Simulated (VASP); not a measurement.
# KFe2Se2 (I4/mmm) in VASP: single point with r2SCAN

Aim: the single point of KFe2Se2 with r2SCAN.

All numbers are computed with VASP 6.6.1; they aren't measurements. Logs are shortened: lines on timing, memory, paths and dates and some standing lists are left out, and cuts for length are marked.

**1. The cell of the first run**

The structure is tetragonal, space group I4/mmm (No. 139). Conventional cell: a = 3.784 Å, b = 3.784 Å, c = 14.906 Å, α = 90.00°, β = 90.00°, γ = 90.00°. Within 4.5 Å of K (site symmetry 4/mmm) lie 8 Se at 3.40 Å and 4 K at 3.78 Å and 8 Fe at 4.18 Å. Within 3.3 Å of Fe (site symmetry -4m2) lie 4 Se at 2.49 Å and 4 Fe at 2.68 Å. Within 3.5 Å of Se (site symmetry 4mm) lie 4 Fe at 2.49 Å and 4 K at 3.40 Å.

**2. Single point, r2SCAN, collinear spin, ferromagnetic start**

POSCAR

```
KFe2Se2
1.0
   -1.8917790000      1.8917790000      7.4532370000
    1.8917790000     -1.8917790000      7.4532370000
    1.8917790000      1.8917790000     -7.4532370000
K Fe Se
1 2 2
Direct
    0.0000000000      0.0000000000      0.0000000000
    0.7500000000      0.2500000000      0.5000000000
    0.2500000000      0.7500000000      0.5000000000
    0.6411830000      0.6411830000      0.0000000000
    0.3588170000      0.3588170000      0.0000000000
```

INCAR.step1

```
PREC     = Accurate       # precision mode
ENCUT    = 520            # plane-wave cutoff, eV
ISMEAR   = 0              # smearing method
SIGMA    = 0.1            # smearing width, eV
LREAL    = False          # projectors in reciprocal space
LASPH    = True           # aspherical terms in the spheres
NELM     = 150            # most SCF steps
ISPIN    = 2              # spin polarisation
MAGMOM   = 0 4 4 0 0      # initial moments
LMAXMIX  = 4              # l up to which the mixer works
NBANDS   = 30             # bands
GGA      = PE             # functional
ALGO     = Normal         # electronic algorithm
EDIFF    = 1E-4           # SCF threshold, eV
LWAVE    = True           # write WAVECAR
LCHARG   = False          # write CHGCAR
```

INCAR.step2

```
PREC     = Accurate       # precision mode
ENCUT    = 520            # plane-wave cutoff, eV
EDIFF    = 1E-7           # SCF threshold, eV
ISMEAR   = 0              # smearing method
SIGMA    = 0.1            # smearing width, eV
LREAL    = False          # projectors in reciprocal space
LASPH    = True           # aspherical terms in the spheres
NELM     = 150            # most SCF steps
ALGO     = Normal         # electronic algorithm
ISIF     = 2              # what is computed and relaxed
LWAVE    = False          # write WAVECAR
LCHARG   = True           # write CHGCAR
ISPIN    = 2              # spin polarisation
MAGMOM   = 0 4 4 0 0      # initial moments
LORBIT   = 11             # projections on sites
LMAXMIX  = 4              # l up to which the mixer works
METAGGA  = R2SCAN         # meta-GGA
LMIXTAU  = True         
LELF     = True           # ELF
LVHAR    = True         
NBANDS   = 30             # bands
ISTART   = 1
```

KPOINTS

```
regular mesh
0
Gamma
  6 6 6
```

Potentials or basis: VASP PAW PBE potentials, release 64 (K_sv, Fe, Se).

On the command line:

```console
> cat potpaw_PBE.64/K_sv/POTCAR potpaw_PBE.64/Fe/POTCAR potpaw_PBE.64/Se/POTCAR > POTCAR
> cp INCAR.step1 INCAR
> mpirun -np 1 vasp_std > vasp.out
> cp INCAR.step2 INCAR
> mpirun -np 1 vasp_std > vasp.out
```

OUTCAR:

```text
PREC = Accurate
   ENCUT = 520
   EDIFF = 1E-7
   ISMEAR = 0
   LREAL = False
   LASPH = True
   NELM = 150
   ISIF = 2
   ISPIN = 2
   LORBIT = 11
   METAGGA = R2SCAN
   ISTART = 1

 ion  position               nearest neighbor table
   1  0.000  0.000  0.000-
   2  0.750  0.250  0.500-   5 2.49   4 2.49   5 2.49   4 2.49   3 2.68   3 2.68   3 2.68   3 2.68

   3  0.250  0.750  0.500-   5 2.49   4 2.49   5 2.49   4 2.49   2 2.68   2 2.68   2 2.68   2 2.68

   4  0.641  0.641  0.000-   3 2.49   2 2.49   2 2.49   3 2.49
   5  0.359  0.359  0.000-   2 2.49   3 2.49   3 2.49   2 2.49

  LATTYP: Found a body centered tetragonal cell.
 ALAT       =     3.7835580000
 C/A-ratio  =     3.9398032223

  Lattice vectors:

 A1 = (  -1.8917790000,   1.8917790000,   7.4532370000)
 A2 = (   1.8917790000,  -1.8917790000,   7.4532370000)
 A3 = (   1.8917790000,   1.8917790000,  -7.4532370000)

Analysis of symmetry for initial positions (statically):
=====================================================================
 Subroutine PRICEL returns:
 Original cell was already a primitive cell.

 Routine SETGRP: Setting up the symmetry group for a
 body centered tetragonal supercell.

 Subroutine GETGRP returns: Found 16 space group operations
 (whereof 16 operations were pure point group operations)
 out of a pool of 16 trial point group operations.

The static configuration has the point symmetry D_4h.

Analysis of symmetry for dynamics (positions and initial velocities):
=====================================================================
 Subroutine PRICEL returns:
 Original cell was already a primitive cell.

 Routine SETGRP: Setting up the symmetry group for a
 body centered tetragonal supercell.

 Subroutine GETGRP returns: Found 16 space group operations
 (whereof 16 operations were pure point group operations)
 out of a pool of 16 trial point group operations.

The dynamic configuration has the point symmetry D_4h.

Analysis of structural, dynamic, and magnetic symmetry:
=====================================================================
 Subroutine PRICEL returns:
 Original cell was already a primitive cell.

 Routine SETGRP: Setting up the symmetry group for a
 body centered tetragonal supercell.

 Subroutine GETGRP returns: Found 16 space group operations
 (whereof 16 operations were pure point group operations)
 out of a pool of 16 trial point group operations.

The overall configuration has the point symmetry D_4h.

 Subroutine INISYM returns: Found 16 space group operations
 (whereof 16 operations are pure point group operations),
 and found     1 'primitive' translations

----------------------------------------------------------------------------------------

                                     Primitive cell

  volume of cell :     106.6954

  direct lattice vectors                    reciprocal lattice vectors
    -1.891779000  1.891779000  7.453237000     0.000000000  0.264301486  0.067084946
     1.891779000 -1.891779000  7.453237000     0.264301486  0.000000000  0.067084946
     1.891779000  1.891779000 -7.453237000     0.264301486  0.264301486  0.000000000

  length of vectors
     7.918863387  7.918863387  7.918863387     0.272682352  0.272682352  0.373778745

  position of ions in fractional coordinates (direct lattice)
     0.000000000  0.000000000  0.000000000
     0.750000000  0.250000000  0.500000000
     0.250000000  0.750000000  0.500000000
     0.641183000  0.641183000  0.000000000
     0.358817000  0.358817000  0.000000000

  ion indices of the primitive-cell ions
   primitive index   ion index
                 1           1
                 2           2
                 3           3
                 4           4
                 5           5

----------------------------------------------------------------------------------------

 KPOINTS: regular mesh

Automatic generation of k-mesh.
 Grid dimensions read from file:
 generate k-points for:    6    6    6

 Generating k-lattice:

  Cartesian coordinates                     Fractional coordinates (reciprocal lattice)
     0.000000000  0.044050248  0.011180824     0.166666667  0.000000000  0.000000000
     0.044050248  0.000000000  0.011180824     0.000000000  0.166666667  0.000000000
     0.044050248  0.044050248  0.000000000     0.000000000  0.000000000  0.166666667

  Length of vectors
     0.045447059  0.045447059  0.062296458

  Shift w.r.t. Gamma in fractional coordinates (k-lattice)
     0.000000000  0.000000000  0.000000000

 Subroutine IBZKPT returns following result:
 ===========================================

 Found     30 irreducible k-points:

 Following reciprocal coordinates:
            Coordinates               Weight
  0.000000  0.000000  0.000000      1.000000
  0.166667 -0.000000  0.000000      8.000000
  0.333333 -0.000000  0.000000      8.000000
  0.500000 -0.000000  0.000000      4.000000
  0.166667  0.166667  0.000000      8.000000
  0.333333  0.166667  0.000000     16.000000
[... 16 lines left out ...]
 -0.333333 -0.333333  0.166667      8.000000
 -0.166667 -0.333333  0.166667      8.000000
 [... further k-points ...]
   k-points           NKPTS =     30   k-points in BZ     NKDIM =     30   number of bands    NBANDS=     30
   number of dos      NEDOS =    301   number of ions     NIONS =      5
   total plane-waves  NPLWV = 216000
   dimension x,y,z NGX =    60 NGY =   60 NGZ =   60
   dimension x,y,z NGXF=   120 NGYF=  120 NGZF=  120
   ions per type =               1   2   2
   NGX,Y,Z   is equivalent  to a cutoff of  12.60, 12.60, 12.60 a.u.
   NGXF,Y,Z  is equivalent  to a cutoff of  25.19, 25.19, 25.19 a.u.
 SYSTEM =  unknown system
   PREC   = accura    normal or accurate (medium, high low for compatibility)
   ISTART =      1    job   : 0-new  1-cont  2-samecut
   ICHARG =      0    charge: 1-file 2-atom 10-const
   ISPIN  =      2    spin polarized calculation?
   LNONCOLLINEAR =      F non collinear calculations
   LSORBIT =      F    spin-orbit coupling
   LASPH  =      T    aspherical Exc in radial PAW
   ENCUT  =  520.0 eV  38.22 Ry    6.18 a.u.  14.72 14.72 14.72*2*pi/ulx,y,z
   NELM   =    150;   NELMIN=  2; NELMDL=  0     # of ELM steps
   EDIFF  = 0.1E-06   stopping-criterion for ELM
   LREAL  =      F    real-space projection
   EDIFFG = 0.1E-05   stopping-criterion for IOM
   NSW    =      0    number of steps for IOM
   IBRION =     -1    ionic relax: 0-MD 1-quasi-New 2-CG
   NFREE  =      0    steps in history (QN), initial steepest desc. (CG)
   ISIF   =      2    stress and relaxation
   ISYM   =      2    0-nonsym 1-usesym 2-fastsym
   POTIM  = 0.5000    time-step for ionic-motion
   TEBEG  =    0.0;   TEEND  =   0.0 temperature during run
   PSTRESS=    0.0 pullay stress
   NELECT =      37.0000    total number of electrons
   NUPDOWN=      -1.0000    fix difference up-down
   EMIN   =  10.00;   EMAX   =-10.00  energy-range for DOS
   EFERMI =   0.00;   METHOD = LEGACY
   ISMEAR =     0;   SIGMA  =   0.10  broadening in eV -4-tet -1-fermi 0-gaus
   EFERMI_NEDOS =   21; number of points for ismear=-14 and -15
   IALGO  =     38    algorithm
   IMIX   =      4    mixing-type and parameters
     AMIX     =   0.40;   BMIX     =  1.00
     AMIX_MAG =   1.60;   BMIX_MAG =  1.00
  volume/ion in A,a.u.               =      21.34       144.00
  Fermi-wavevector in a.u.,A,eV,Ry     =   1.150165  2.173497 17.998870  1.322880
  Thomas-Fermi vector in A             =   2.286831
   LORBIT       =     11    0 simple, 1 ext, 2 COOP (PROOUT), +10 PAW based schemes
   METAGGA = R2SCAN    functional components
   LHFCALC =     F    Hartree Fock is set to
   AEXX    =    0.0000 exact exchange contribution
   IVDW    =     0    specifies the selected vdW correction
   LEPSILON=     F    determine dielectric tensor
   LRPA    =     F    only Hartree local field effects (RPA)
 spin polarized calculation
 Gauss-broadening in eV      SIGMA  =   0.10
  energy-cutoff  :      520.00
  volume of cell :      106.70
 maximum number of plane-waves:      2887
   NGX = 29   NGY = 29   NGZ = 29

 number of electron      37.0000006 magnetization       6.9408205

 Free energy of the ion-electron system (eV)
  ---------------------------------------------------
  ext. energy  EPLUGINS =         0.00000000
  ---------------------------------------------------
  free energy    TOTEN  =       -66.63977353 eV

  energy without entropy =      -66.62089741  energy(sigma->0) =      -66.63033547

 E-fermi :   3.4697     XC(G=0): -10.1599

 val. band max:        3.4692759422   @ k =  -0.1667   0.1667   0.0000
 cond. band min:       3.4797488437   @ k =   0.1667   0.1667   0.0000
 fundamental gap:      0.0104729015
 Fermi energy:         3.4696625023

 spin component 1

 k-point     1 :       0.0000    0.0000    0.0000
  band No.  band energies     occupation
      1     -28.7711      1.00000
      2     -11.6989      1.00000
      3     -11.4140      1.00000
      4     -11.4140      1.00000
      5     -11.2293      1.00000
      6     -10.3374      1.00000
[... 781 lines left out ...]
     29       9.9670      0.00000
     30      11.0757      0.00000

 [... further k-points ...]

 spin component 2

 k-point     1 :       0.0000    0.0000    0.0000
  band No.  band energies     occupation
      1     -28.7601      1.00000
      2     -11.6424      1.00000
      3     -11.4029      1.00000
      4     -11.4029      1.00000
      5     -11.0276      1.00000
      6     -10.1019      1.00000
[... 781 lines left out ...]
     29      10.7381      0.00000
     30      11.6016      0.00000

 [... further k-points ...]

------------------------ aborting loop because EDIFF is reached ----------------------------------------

  FORCE on cell =-STRESS in cart. coord.  units (eV):
  Direction    XX          YY          ZZ          XY          YZ          ZX
  --------------------------------------------------------------------------------------
  -------------------------------------------------------------------------------------
  Total        1.2710422      1.2710422     -0.1521683      0.0000000     -0.0000000      0.0000000
  in kB       19.0864356     19.0864356     -2.2850146      0.0000000     -0.0000000      0.0000000
  external PRESSURE =      11.9626189 kB  Pullay stress =       0.0000000 kB

 VOLUME and BASIS-vectors are now :
 -----------------------------------------------------------------------------
  energy-cutoff  :      520.00
  volume of cell :      106.70
      direct lattice vectors                 reciprocal lattice vectors
    -1.891779000  1.891779000  7.453237000     0.000000000  0.264301486  0.067084946
     1.891779000 -1.891779000  7.453237000     0.264301486  0.000000000  0.067084946
     1.891779000  1.891779000 -7.453237000     0.264301486  0.264301486  0.000000000

 POSITION                                       TOTAL-FORCE (eV/Angst)
 -----------------------------------------------------------------------------------
      0.00000      0.00000      0.00000        -0.000000     -0.000000     -0.000000
     -0.00000      1.89178      3.72662        -0.000000     -0.000000     -0.000000
      1.89178     -0.00000      3.72662        -0.000000     -0.000000      0.000000
      0.00000      0.00000      9.55778        -0.000000     -0.000000     -0.298553
      0.00000      0.00000      5.34870         0.000000      0.000000      0.298553
 -----------------------------------------------------------------------------------
    total drift:                               -0.000000     -0.000000      0.000000

  FREE ENERGIE OF THE ION-ELECTRON SYSTEM (eV)
  ---------------------------------------------------
  free  energy   TOTEN  =       -66.6397735297 eV

  energy  without entropy=      -66.6208974124  energy(sigma->0) =      -66.63033547

 total charge

# of ion       s       p       d       tot
------------------------------------------
    1        1.960   5.675   0.030   7.666
    2        0.358   0.435   6.162   6.955
    3        0.358   0.435   6.162   6.955
    4        1.435   2.476   0.049   3.959
    5        1.435   2.476   0.049   3.959
--------------------------------------------------
tot          5.545  11.497  12.452  29.494

 magnetization (x)

# of ion       s       p       d       tot
------------------------------------------
    1        0.002   0.003   0.003   0.008
    2        0.018   0.013   3.184   3.215
    3        0.018   0.013   3.184   3.215
    4        0.012   0.144  -0.000   0.155
    5        0.012   0.144  -0.000   0.155
--------------------------------------------------
tot          0.060   0.318   6.371   6.749
```

Run time: 29 min. Hardware: 1 thread of Intel Xeon Platinum 8488C (Sapphire Rapids), shared host; peak memory 0.86 GiB.

What came out:

```
Free energy                                           : -66.6398 eV
Pressure                                              : 1.2 GPa
Largest force                                         : 0.299 eV/Å
Net moment                                            : 6.94 μB per cell
Site moments                                          : K +0.01; Fe +3.21; Se +0.15 μB
Valence electrons inside the program's atomic spheres : K 7.67; Fe 6.96; Se 3.96
```

Forces in eV/Å, atoms in the order of the input:
```
K    0.000  0.000  0.000
Fe   0.000  0.000  0.000
Fe   0.000  0.000  0.000
Se   0.000  0.000 -0.299
Se   0.000  0.000  0.299
```

Caveat: the PAW data sets were made with another functional, which shifts forces and pressure a little; the run started ferromagnetic, and an antiferromagnetic order may lie lower in energy. With open d or f shells a metallic result of r2SCAN can be an artefact of self-interaction; +U or a hybrid may open a gap.
